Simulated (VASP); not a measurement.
Wanted: the native input for a VASP 6.6.1 run.

```
Task                   : band structure
Functional             : LDA
Potentials or basis    : VASP PAW LDA potentials, release 64 (Ce, Zn, Ni)
Cutoff                 : 520 eV
k mesh                 : 5 × 5 × 5
Occupations            : fermi-dirac, width 0.05 eV
Spin                   : collinear spin, ferromagnetic start
Starting moments       : [1.0, 0.0, 0.0, 1.0] μB
Further INCAR settings : ALGO = Normal; EDIFF = 1e-06
```

The system is CeZn2Ni.

```xyz
4
Lattice="3.8644 0.0000 0.0000 0.0000 3.8644 0.0000 0.0000 0.0000 4.9193" Properties=species:S:1:pos:R:3 pbc="T T T"
Ce    0.0000    0.0000    0.0000
Zn    0.0000    1.9322    2.4596
Zn    1.9322    0.0000    2.4596
Ni    1.9322    1.9322    0.0000
```

The cell comes from a database or a generator and needn't be the stable form of this composition.

These files were run (other wordings do the same):

POSCAR

```
CeZn2Ni
1.0
    3.8643900000      0.0000000000      0.0000000000
    0.0000000000      3.8643900000      0.0000000000
    0.0000000000      0.0000000000      4.9192680000
Ce Zn Ni
1 2 1
Direct
    0.0000000000      0.0000000000      0.0000000000
    0.0000000000      0.5000000000      0.5000000000
    0.5000000000      0.0000000000      0.5000000000
    0.5000000000      0.5000000000      0.0000000000
```

INCAR.step1

```
  PREC = Accurate
  ENCUT = 520
  EDIFF = 1E-6
  ISMEAR = -1
  SIGMA = 0.05
  LREAL = F
  LASPH = T
  NELM = 100
  ALGO = Normal
  ISIF = 2
  LWAVE = F
  LCHARG = T
  ISPIN = 2
  MAGMOM = 1 0 0 1
  LORBIT = 11
  LMAXMIX = 6
```

KPOINTS.step1

```
Automatic mesh
0
Gamma
  5 5 5
```

INCAR.step2

```
  PREC = Accurate
  ENCUT = 520
  EDIFF = 1E-6
  ISMEAR = 0
  SIGMA = 0.05
  LREAL = F
  LASPH = T
  NELM = 100
  ALGO = Normal
  ISIF = 2
  LWAVE = F
  LCHARG = F
  ISPIN = 2
  MAGMOM = 1 0 0 1
  LORBIT = 11
  LMAXMIX = 6
  ICHARG = 11
```

KPOINTS.step2

```
path GXMGZRAZ,XR,MA
15
line-mode
reciprocal
 0.0000000000  0.0000000000  0.0000000000  G
 0.0000000000  0.5000000000  0.0000000000  X

 0.0000000000  0.5000000000  0.0000000000  X
 0.5000000000  0.5000000000  0.0000000000  M

 0.5000000000  0.5000000000  0.0000000000  M
 0.0000000000  0.0000000000  0.0000000000  G

 0.0000000000  0.0000000000  0.0000000000  G
 0.0000000000  0.0000000000  0.5000000000  Z

 0.0000000000  0.0000000000  0.5000000000  Z
 0.0000000000  0.5000000000  0.5000000000  R

 0.0000000000  0.5000000000  0.5000000000  R
 0.5000000000  0.5000000000  0.5000000000  A

 0.5000000000  0.5000000000  0.5000000000  A
 0.0000000000  0.0000000000  0.5000000000  Z

 0.0000000000  0.5000000000  0.0000000000  X
 0.0000000000  0.5000000000  0.5000000000  R

 0.5000000000  0.5000000000  0.0000000000  M
 0.5000000000  0.5000000000  0.5000000000  A
```

Potentials or basis: VASP PAW LDA potentials, release 64 (Ce, Zn, Ni).

Command:

```console
$ cat potpaw_LDA.64/Ce/POTCAR potpaw_LDA.64/Zn/POTCAR potpaw_LDA.64/Ni/POTCAR > POTCAR
$ cp INCAR.step1 INCAR
$ cp KPOINTS.step1 KPOINTS
$ mpirun -np 1 vasp_std > vasp.out
$ cp INCAR.step2 INCAR
$ cp KPOINTS.step2 KPOINTS
$ mpirun -np 1 vasp_std > vasp.out
```

It gave:

```yaml
Band_gap_along_the_path: none (metal or under the smearing width)
Net_moment: -0.25 μB per cell
```

Caveat: the log is that of the step along the path at fixed density, whose energy, stress, charges and moments have no meaning; the magnetic or orbital state may not be the lowest; spin-orbit coupling is left out, which moves the levels of the heavy elements; without U or exact exchange the f levels are misplaced, which can close gaps and shift moments and volumes.

Run time: 18 min on 1 thread of Intel(R) Xeon(R) Platinum 8488C (Sapphire Rapids), with other jobs on the host, peak memory 0.54 GiB.
